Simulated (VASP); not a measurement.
# YBRh3 (Pm-3m) in VASP: notebook

Runs on YBRh3. Level: r2SCAN. Tasks: single point.

Everything below comes from runs of VASP 6.6.1. Logs are shortened: lines on timing, memory, paths and dates and some standing lists are left out, and cuts for length are marked.

### 1 The cell of the first run

Symmetry: Pm-3m, No. 221, cubic system. The conventional cell has a = 4.175 Å, b = 4.175 Å, c = 4.175 Å, α = 90.00°, β = 90.00°, γ = 90.00°. Y (site symmetry m-3m) has 12 Rh at 2.95 Å and 8 B at 3.62 Å within 3.9 Å. B (site symmetry m-3m) has 6 Rh at 2.09 Å within 2.8 Å. Within 2.8 Å of Rh (site symmetry 4/mmm) lie 2 B at 2.09 Å.

### 2 Single point, r2SCAN

The input, POSCAR:

```
YBRh3
1.0
    4.1752415995      0.0000000000      0.0000000000
    0.0000000000      4.1752415995      0.0000000000
    0.0000000000      0.0000000000      4.1752415995
Y B Rh
1 1 3
Direct
    0.0000000000      0.0000000000      0.0000000000
    0.5000000000      0.5000000000      0.5000000000
    0.0000000000      0.5000000000      0.5000000000
    0.5000000000      0.0000000000      0.5000000000
    0.5000000000      0.5000000000      0.0000000000
```

The input, INCAR.step1:

```
  PREC = Accurate
  ENCUT = 520
  ISMEAR = 0
  SIGMA = 0.1
  LREAL = False
  LASPH = True
  NELM = 100
  NBANDS = 38
  GGA = PE
  ALGO = Normal
  EDIFF = 1E-4
  LWAVE = True
  LCHARG = False
```

The input, INCAR.step2:

```
  PREC = Accurate
  ENCUT = 520
  EDIFF = 1E-6
  ISMEAR = 0
  SIGMA = 0.1
  LREAL = False
  LASPH = True
  NELM = 100
  ALGO = Normal
  ISIF = 2
  LWAVE = False
  LCHARG = False
  METAGGA = R2SCAN
  LMIXTAU = True
  NBANDS = 38
  ISTART = 1
```

The input, KPOINTS:

```
regular mesh
0
Gamma
  8 8 8
```

Potentials or basis: VASP PAW PBE potentials, release 64 (Y_sv, B, Rh_pv).

Started as:

```sh
cat potpaw_PBE.64/Y_sv/POTCAR potpaw_PBE.64/B/POTCAR potpaw_PBE.64/Rh_pv/POTCAR > POTCAR
cp INCAR.step1 INCAR
mpirun -np 1 vasp_std > vasp.out
cp INCAR.step2 INCAR
mpirun -np 1 vasp_std > vasp.out
```

OUTCAR:

```text
PREC = Accurate
   ENCUT = 520
   EDIFF = 1E-6
   ISMEAR = 0
   LREAL = False
   LASPH = True
   NELM = 100
   ISIF = 2
   METAGGA = R2SCAN
   ISTART = 1

 ion  position               nearest neighbor table
   1  0.000  0.000  0.000-   3 2.95   4 2.95   5 2.95   3 2.95   4 2.95   3 2.95   5 2.95   3 2.95
                             4 2.95   5 2.95   4 2.95   5 2.95
   2  0.500  0.500  0.500-   3 2.09   4 2.09   5 2.09   5 2.09   4 2.09   3 2.09
   3  0.000  0.500  0.500-   2 2.09   2 2.09   4 2.95   5 2.95   1 2.95   5 2.95   1 2.95   4 2.95
                             1 2.95   1 2.95   4 2.95   5 2.95   5 2.95   4 2.95
   4  0.500  0.000  0.500-   2 2.09   2 2.09   3 2.95   5 2.95   1 2.95   5 2.95   1 2.95   3 2.95
                             5 2.95   5 2.95   1 2.95   3 2.95   1 2.95   3 2.95
   5  0.500  0.500  0.000-   2 2.09   2 2.09   3 2.95   4 2.95   1 2.95   3 2.95   4 2.95   1 2.95
                             4 2.95   4 2.95   1 2.95   3 2.95   3 2.95   1 2.95

  LATTYP: Found a simple cubic cell.
 ALAT       =     4.1752415995

  Lattice vectors:

 A1 = (   4.1752415995,   0.0000000000,   0.0000000000)
 A2 = (   0.0000000000,   4.1752415995,   0.0000000000)
 A3 = (   0.0000000000,   0.0000000000,   4.1752415995)

Analysis of symmetry for initial positions (statically):
=====================================================================
 Subroutine PRICEL returns:
 Original cell was already a primitive cell.

 Routine SETGRP: Setting up the symmetry group for a
 simple cubic supercell.

 Subroutine GETGRP returns: Found 48 space group operations
 (whereof 48 operations were pure point group operations)
 out of a pool of 48 trial point group operations.

The static configuration has the point symmetry O_h .

Analysis of symmetry for dynamics (positions and initial velocities):
=====================================================================
 Subroutine PRICEL returns:
 Original cell was already a primitive cell.

 Routine SETGRP: Setting up the symmetry group for a
 simple cubic supercell.

 Subroutine GETGRP returns: Found 48 space group operations
 (whereof 48 operations were pure point group operations)
 out of a pool of 48 trial point group operations.

The dynamic configuration has the point symmetry O_h .

 Subroutine INISYM returns: Found 48 space group operations
 (whereof 48 operations are pure point group operations),
 and found     1 'primitive' translations

----------------------------------------------------------------------------------------

                                     Primitive cell

  volume of cell :      72.7855

[... 100 lines left out ...]
   ISIF   =      2    stress and relaxation
   ISYM   =      2    0-nonsym 1-usesym 2-fastsym
   POTIM  = 0.5000    time-step for ionic-motion
   TEBEG  =    0.0;   TEEND  =   0.0 temperature during run
   PSTRESS=    0.0 pullay stress
   NELECT =      59.0000    total number of electrons
   NUPDOWN=      -1.0000    fix difference up-down
   EMIN   =  10.00;   EMAX   =-10.00  energy-range for DOS
   EFERMI =   0.00;   METHOD = LEGACY
   ISMEAR =     0;   SIGMA  =   0.10  broadening in eV -4-tet -1-fermi 0-gaus
   EFERMI_NEDOS =   21; number of points for ismear=-14 and -15
   IALGO  =     38    algorithm
   IMIX   =      4    mixing-type and parameters
     AMIX     =   0.40;   BMIX     =  1.00
     AMIX_MAG =   1.60;   BMIX_MAG =  1.00
  volume/ion in A,a.u.               =      14.56        98.24
  Fermi-wavevector in a.u.,A,eV,Ry     =   1.526431  2.884537 31.701467  2.329992
  Thomas-Fermi vector in A             =   2.634465
   LORBIT       =      0    0 simple, 1 ext, 2 COOP (PROOUT), +10 PAW based schemes
   METAGGA = R2SCAN    functional components
   LHFCALC =     F    Hartree Fock is set to
   AEXX    =    0.0000 exact exchange contribution
   IVDW    =     0    specifies the selected vdW correction
   LEPSILON=     F    determine dielectric tensor
   LRPA    =     F    only Hartree local field effects (RPA)
 non-spin polarized calculation
 Gauss-broadening in eV      SIGMA  =   0.10
  energy-cutoff  :      520.00
  volume of cell :       72.79
 maximum number of plane-waves:      1996
 NGX is ok and might be reduce to    32
   NGX = 15   NGY = 15   NGZ = 15

 number of electron      58.9999995 magnetization

 Free energy of the ion-electron system (eV)
  ---------------------------------------------------
  ext. energy  EPLUGINS =         0.00000000
  ---------------------------------------------------
  free energy    TOTEN  =      -104.21950206 eV

  energy without entropy =     -104.19971480  energy(sigma->0) =     -104.20960843

 E-fermi :   8.3659     XC(G=0): -13.6557

 val. band max:        8.3630696834   @ k =   0.5000   0.5000   0.3750
 cond. band min:       8.3875542745   @ k =   0.5000   0.1250   0.0000
 fundamental gap:      0.0244845910
 Fermi energy:         8.3659497600

 k-point     1 :       0.0000    0.0000    0.0000
  band No.  band energies     occupation
      1     -39.5029      2.00000
      2     -39.5029      2.00000
      3     -39.5029      2.00000
      4     -39.0003      2.00000
      5     -39.0003      2.00000
      6     -39.0003      2.00000
[... 973 lines left out ...]
     37      14.0860      0.00000
     38      15.0398      0.00000

 [... further k-points ...]

------------------------ aborting loop because EDIFF is reached ----------------------------------------

  FORCE on cell =-STRESS in cart. coord.  units (eV):
  Direction    XX          YY          ZZ          XY          YZ          ZX
  --------------------------------------------------------------------------------------
  -------------------------------------------------------------------------------------
  Total        0.1959044      0.1959044      0.1959044     -0.0000000      0.0000000     -0.0000000
  in kB        4.3123095      4.3123095      4.3123095     -0.0000000      0.0000000     -0.0000000
  external PRESSURE =       4.3123095 kB  Pullay stress =       0.0000000 kB

 VOLUME and BASIS-vectors are now :
 -----------------------------------------------------------------------------
  energy-cutoff  :      520.00
  volume of cell :       72.79
      direct lattice vectors                 reciprocal lattice vectors
     4.175241599  0.000000000  0.000000000     0.239507098  0.000000000  0.000000000
     0.000000000  4.175241599  0.000000000     0.000000000  0.239507098  0.000000000
     0.000000000  0.000000000  4.175241599     0.000000000  0.000000000  0.239507098

 POSITION                                       TOTAL-FORCE (eV/Angst)
 -----------------------------------------------------------------------------------
      0.00000      0.00000      0.00000         0.000000      0.000000      0.000000
      2.08762      2.08762      2.08762         0.000000      0.000000      0.000000
      0.00000      2.08762      2.08762         0.000000      0.000000      0.000000
      2.08762      0.00000      2.08762         0.000000      0.000000      0.000000
      2.08762      2.08762      0.00000         0.000000      0.000000      0.000000
 -----------------------------------------------------------------------------------
    total drift:                                0.000000     -0.000000     -0.000000

  FREE ENERGIE OF THE ION-ELECTRON SYSTEM (eV)
  ---------------------------------------------------
  free  energy   TOTEN  =      -104.2195020601 eV

  energy  without entropy=     -104.1997147964  energy(sigma->0) =     -104.20960843
```

Run time: 5 min. Hardware: 1 thread of Oxide Virtual Turin-like, shared host; peak memory 0.23 GiB.

Results:

```yaml
Free_energy: -104.2195 eV
Pressure: 0.4 GPa
Band_gap_on_the_k_mesh: zero (an odd number of electrons rules out a gap without spin polarisation)
```

Caveat: the PAW data sets were made with another functional, which shifts forces and pressure a little.

### 3 Single point, r2SCAN (14.99 Å³/atom)

This run uses another cell than the first one, of 14.99 Å³/atom.

POSCAR, as its differences from that of step 2:

```diff
@@ -2,5 +2,5 @@
 1.0
-    4.1752415995      0.0000000000      0.0000000000
-    0.0000000000      4.1752415995      0.0000000000
-    0.0000000000      0.0000000000      4.1752415995
+    4.2165833139      0.0000000000      0.0000000000
+    0.0000000000      4.2165833139      0.0000000000
+    0.0000000000      0.0000000000      4.2165833139
 Y B Rh
```

The input, INCAR.step1:

```
SYSTEM = YBRh3
ALGO     = Normal         ! electronic algorithm
EDIFF    = 1E-4           ! SCF threshold, eV
ENCUT    = 520            ! plane-wave cutoff, eV
GGA      = PE             ! functional
ISMEAR   = 0              ! smearing method
LASPH    = .TRUE.         ! aspherical terms in the spheres
LCHARG   = .FALSE.        ! write CHGCAR
LREAL    = .FALSE.        ! projectors in reciprocal space
LWAVE    = .TRUE.         ! write WAVECAR
NBANDS   = 38             ! bands
NELM     = 80             ! most SCF steps
PREC     = Accurate       ! precision mode
SIGMA    = 0.1            ! smearing width, eV
```

The input, INCAR.step2:

```
SYSTEM = YBRh3
ALGO     = Normal         ! electronic algorithm
EDIFF    = 1E-7           ! SCF threshold, eV
ENCUT    = 520            ! plane-wave cutoff, eV
ISIF     = 2              ! what is computed and relaxed
ISMEAR   = 0              ! smearing method
ISTART   = 1            
LASPH    = .TRUE.         ! aspherical terms in the spheres
LCHARG   = .TRUE.         ! write CHGCAR
LELF     = .TRUE.         ! ELF
LMIXTAU  = .TRUE.       
LREAL    = .FALSE.        ! projectors in reciprocal space
LVHAR    = .TRUE.       
LWAVE    = .FALSE.        ! write WAVECAR
METAGGA  = R2SCAN         ! meta-GGA
NBANDS   = 38             ! bands
NELM     = 80             ! most SCF steps
PREC     = Accurate       ! precision mode
SIGMA    = 0.1            ! smearing width, eV
```

The input, KPOINTS:

```
k-points
0
G
  8 8 8
  0 0 0
```

Potentials or basis: VASP PAW PBE potentials, release 64 (Y_sv, B, Rh_pv).

Started as:

```sh
cat potpaw_PBE.64/Y_sv/POTCAR potpaw_PBE.64/B/POTCAR potpaw_PBE.64/Rh_pv/POTCAR > POTCAR
cp INCAR.step1 INCAR
mpirun -np 1 vasp_std > vasp.out
cp INCAR.step2 INCAR
mpirun -np 1 vasp_std > vasp.out
```

OUTCAR:

```text
SYSTEM = YBRh3
   EDIFF = 1E-7
   ENCUT = 520
   ISIF = 2
   ISMEAR = 0
   ISTART = 1
   LASPH = .TRUE.
   LREAL = .FALSE.
   METAGGA = R2SCAN
   NELM = 80
   PREC = Accurate

 ion  position               nearest neighbor table
   1  0.000  0.000  0.000-   3 2.98   4 2.98   5 2.98   3 2.98   4 2.98   3 2.98   5 2.98   3 2.98
                             4 2.98   5 2.98   4 2.98   5 2.98
   2  0.500  0.500  0.500-   3 2.11   4 2.11   5 2.11   5 2.11   4 2.11   3 2.11
   3  0.000  0.500  0.500-   2 2.11   2 2.11   4 2.98   5 2.98   1 2.98   5 2.98   1 2.98   4 2.98
                             1 2.98   1 2.98   4 2.98   5 2.98   5 2.98   4 2.98
   4  0.500  0.000  0.500-   2 2.11   2 2.11   3 2.98   5 2.98   1 2.98   5 2.98   1 2.98   3 2.98
                             5 2.98   5 2.98   1 2.98   3 2.98   1 2.98   3 2.98
   5  0.500  0.500  0.000-   2 2.11   2 2.11   3 2.98   4 2.98   1 2.98   3 2.98   4 2.98   1 2.98
                             4 2.98   4 2.98   1 2.98   3 2.98   3 2.98   1 2.98

  LATTYP: Found a simple cubic cell.
 ALAT       =     4.2165833139

  Lattice vectors:

 A1 = (   4.2165833139,   0.0000000000,   0.0000000000)
 A2 = (   0.0000000000,   4.2165833139,   0.0000000000)
 A3 = (   0.0000000000,   0.0000000000,   4.2165833139)

Analysis of symmetry for initial positions (statically):
=====================================================================
 Subroutine PRICEL returns:
 Original cell was already a primitive cell.

 Routine SETGRP: Setting up the symmetry group for a
 simple cubic supercell.

 Subroutine GETGRP returns: Found 48 space group operations
 (whereof 48 operations were pure point group operations)
 out of a pool of 48 trial point group operations.

The static configuration has the point symmetry O_h .

Analysis of symmetry for dynamics (positions and initial velocities):
=====================================================================
 Subroutine PRICEL returns:
 Original cell was already a primitive cell.

[... 128 lines left out ...]
   ISMEAR =     0;   SIGMA  =   0.10  broadening in eV -4-tet -1-fermi 0-gaus
   EFERMI_NEDOS =   21; number of points for ismear=-14 and -15
   IALGO  =     38    algorithm
   IMIX   =      4    mixing-type and parameters
     AMIX     =   0.40;   BMIX     =  1.00
     AMIX_MAG =   1.60;   BMIX_MAG =  1.00
  volume/ion in A,a.u.               =      14.99       101.18
  Fermi-wavevector in a.u.,A,eV,Ry     =   1.511465  2.856255 31.082877  2.284527
  Thomas-Fermi vector in A             =   2.621519
   LORBIT       =      0    0 simple, 1 ext, 2 COOP (PROOUT), +10 PAW based schemes
   METAGGA = R2SCAN    functional components
   LHFCALC =     F    Hartree Fock is set to
   AEXX    =    0.0000 exact exchange contribution
   IVDW    =     0    specifies the selected vdW correction
   LEPSILON=     F    determine dielectric tensor
   LRPA    =     F    only Hartree local field effects (RPA)
 non-spin polarized calculation
 Gauss-broadening in eV      SIGMA  =   0.10
  energy-cutoff  :      520.00
  volume of cell :       74.97
 maximum number of plane-waves:      2040
 NGX is ok and might be reduce to    32
   NGX = 15   NGY = 15   NGZ = 15

 number of electron      58.9999960 magnetization

 Free energy of the ion-electron system (eV)
  ---------------------------------------------------
  ext. energy  EPLUGINS =         0.00000000
  ---------------------------------------------------
  free energy    TOTEN  =      -104.18809383 eV

  energy without entropy =     -104.16741752  energy(sigma->0) =     -104.17775568

 E-fermi :   7.9915     XC(G=0): -13.4685

 val. band max:        7.9899136930   @ k =   0.5000   0.5000   0.3750
 cond. band min:       8.0128293790   @ k =   0.5000   0.1250   0.0000
 fundamental gap:      0.0229156860
 Fermi energy:         7.9914751836

 k-point     1 :       0.0000    0.0000    0.0000
  band No.  band energies     occupation
      1     -39.7951      2.00000
      2     -39.7951      2.00000
      3     -39.7951      2.00000
      4     -39.3128      2.00000
      5     -39.3128      2.00000
      6     -39.3128      2.00000
[... 973 lines left out ...]
     37      13.5592      0.00000
     38      14.4764      0.00000

 [... further k-points ...]
[... 5 lines left out ...]
  --------------------------------------------------------------------------------------
  -------------------------------------------------------------------------------------
  Total       -2.3582485     -2.3582485     -2.3582485      0.0000000      0.0000000     -0.0000000
  in kB      -50.3985567    -50.3985567    -50.3985567      0.0000000      0.0000000     -0.0000000
  external PRESSURE =     -50.3985567 kB  Pullay stress =       0.0000000 kB

 VOLUME and BASIS-vectors are now :
 -----------------------------------------------------------------------------
  energy-cutoff  :      520.00
  volume of cell :       74.97
      direct lattice vectors                 reciprocal lattice vectors
     4.216583314  0.000000000  0.000000000     0.237158838  0.000000000  0.000000000
     0.000000000  4.216583314  0.000000000     0.000000000  0.237158838  0.000000000
     0.000000000  0.000000000  4.216583314     0.000000000  0.000000000  0.237158838

 POSITION                                       TOTAL-FORCE (eV/Angst)
 -----------------------------------------------------------------------------------
      0.00000      0.00000      0.00000         0.000000      0.000000      0.000000
      2.10829      2.10829      2.10829         0.000000      0.000000      0.000000
      0.00000      2.10829      2.10829         0.000000      0.000000      0.000000
      2.10829      0.00000      2.10829         0.000000      0.000000      0.000000
      2.10829      2.10829      0.00000         0.000000      0.000000      0.000000
 -----------------------------------------------------------------------------------
    total drift:                                0.000000     -0.000000     -0.000000

  FREE ENERGIE OF THE ION-ELECTRON SYSTEM (eV)
  ---------------------------------------------------
  free  energy   TOTEN  =      -104.1880938263 eV

  energy  without entropy=     -104.1674175240  energy(sigma->0) =     -104.17775568
```

It took 6.3 min on 1 thread of Oxide Virtual Turin-like, shared host; peak memory 0.22 GiB.

What came out:

| Item | Value |
| --- | --- |
| Free energy | -104.1881 eV |
| Pressure | -5.0 GPa |
| Band gap on the k mesh | zero (an odd number of electrons rules out a gap without spin polarisation) |

Levels at points of the mesh, in eV from the Fermi level:
```tsv
k point	band 25	band 26	band 27	band 28	band 29	band 30	band 31	band 32	band 33	band 34
(0.00, 0.00, 0.00)	-1.34	-0.67	-0.67	-0.67	0.24	0.30	0.30	0.30	3.87	3.87
(0.50, 0.00, 0.00)	-1.56	-1.45	-1.23	-1.23	-0.76	0.30	1.96	1.96	3.37	3.98
(0.50, 0.50, 0.00)	-2.28	-2.24	-1.42	-1.11	-0.98	-0.45	1.56	1.56	3.34	3.34
(0.50, 0.50, 0.50)	-1.33	-1.33	0.11	0.11	0.11	1.51	1.51	1.51	2.30	2.30
```

Caveat: the cell stands under tension; the PAW data sets were made with another functional, which shifts forces and pressure a little.

(Continued in part 2 of 2.)

The gap in the log of VASP goes by the Fermi energy; the results here count the filled bands.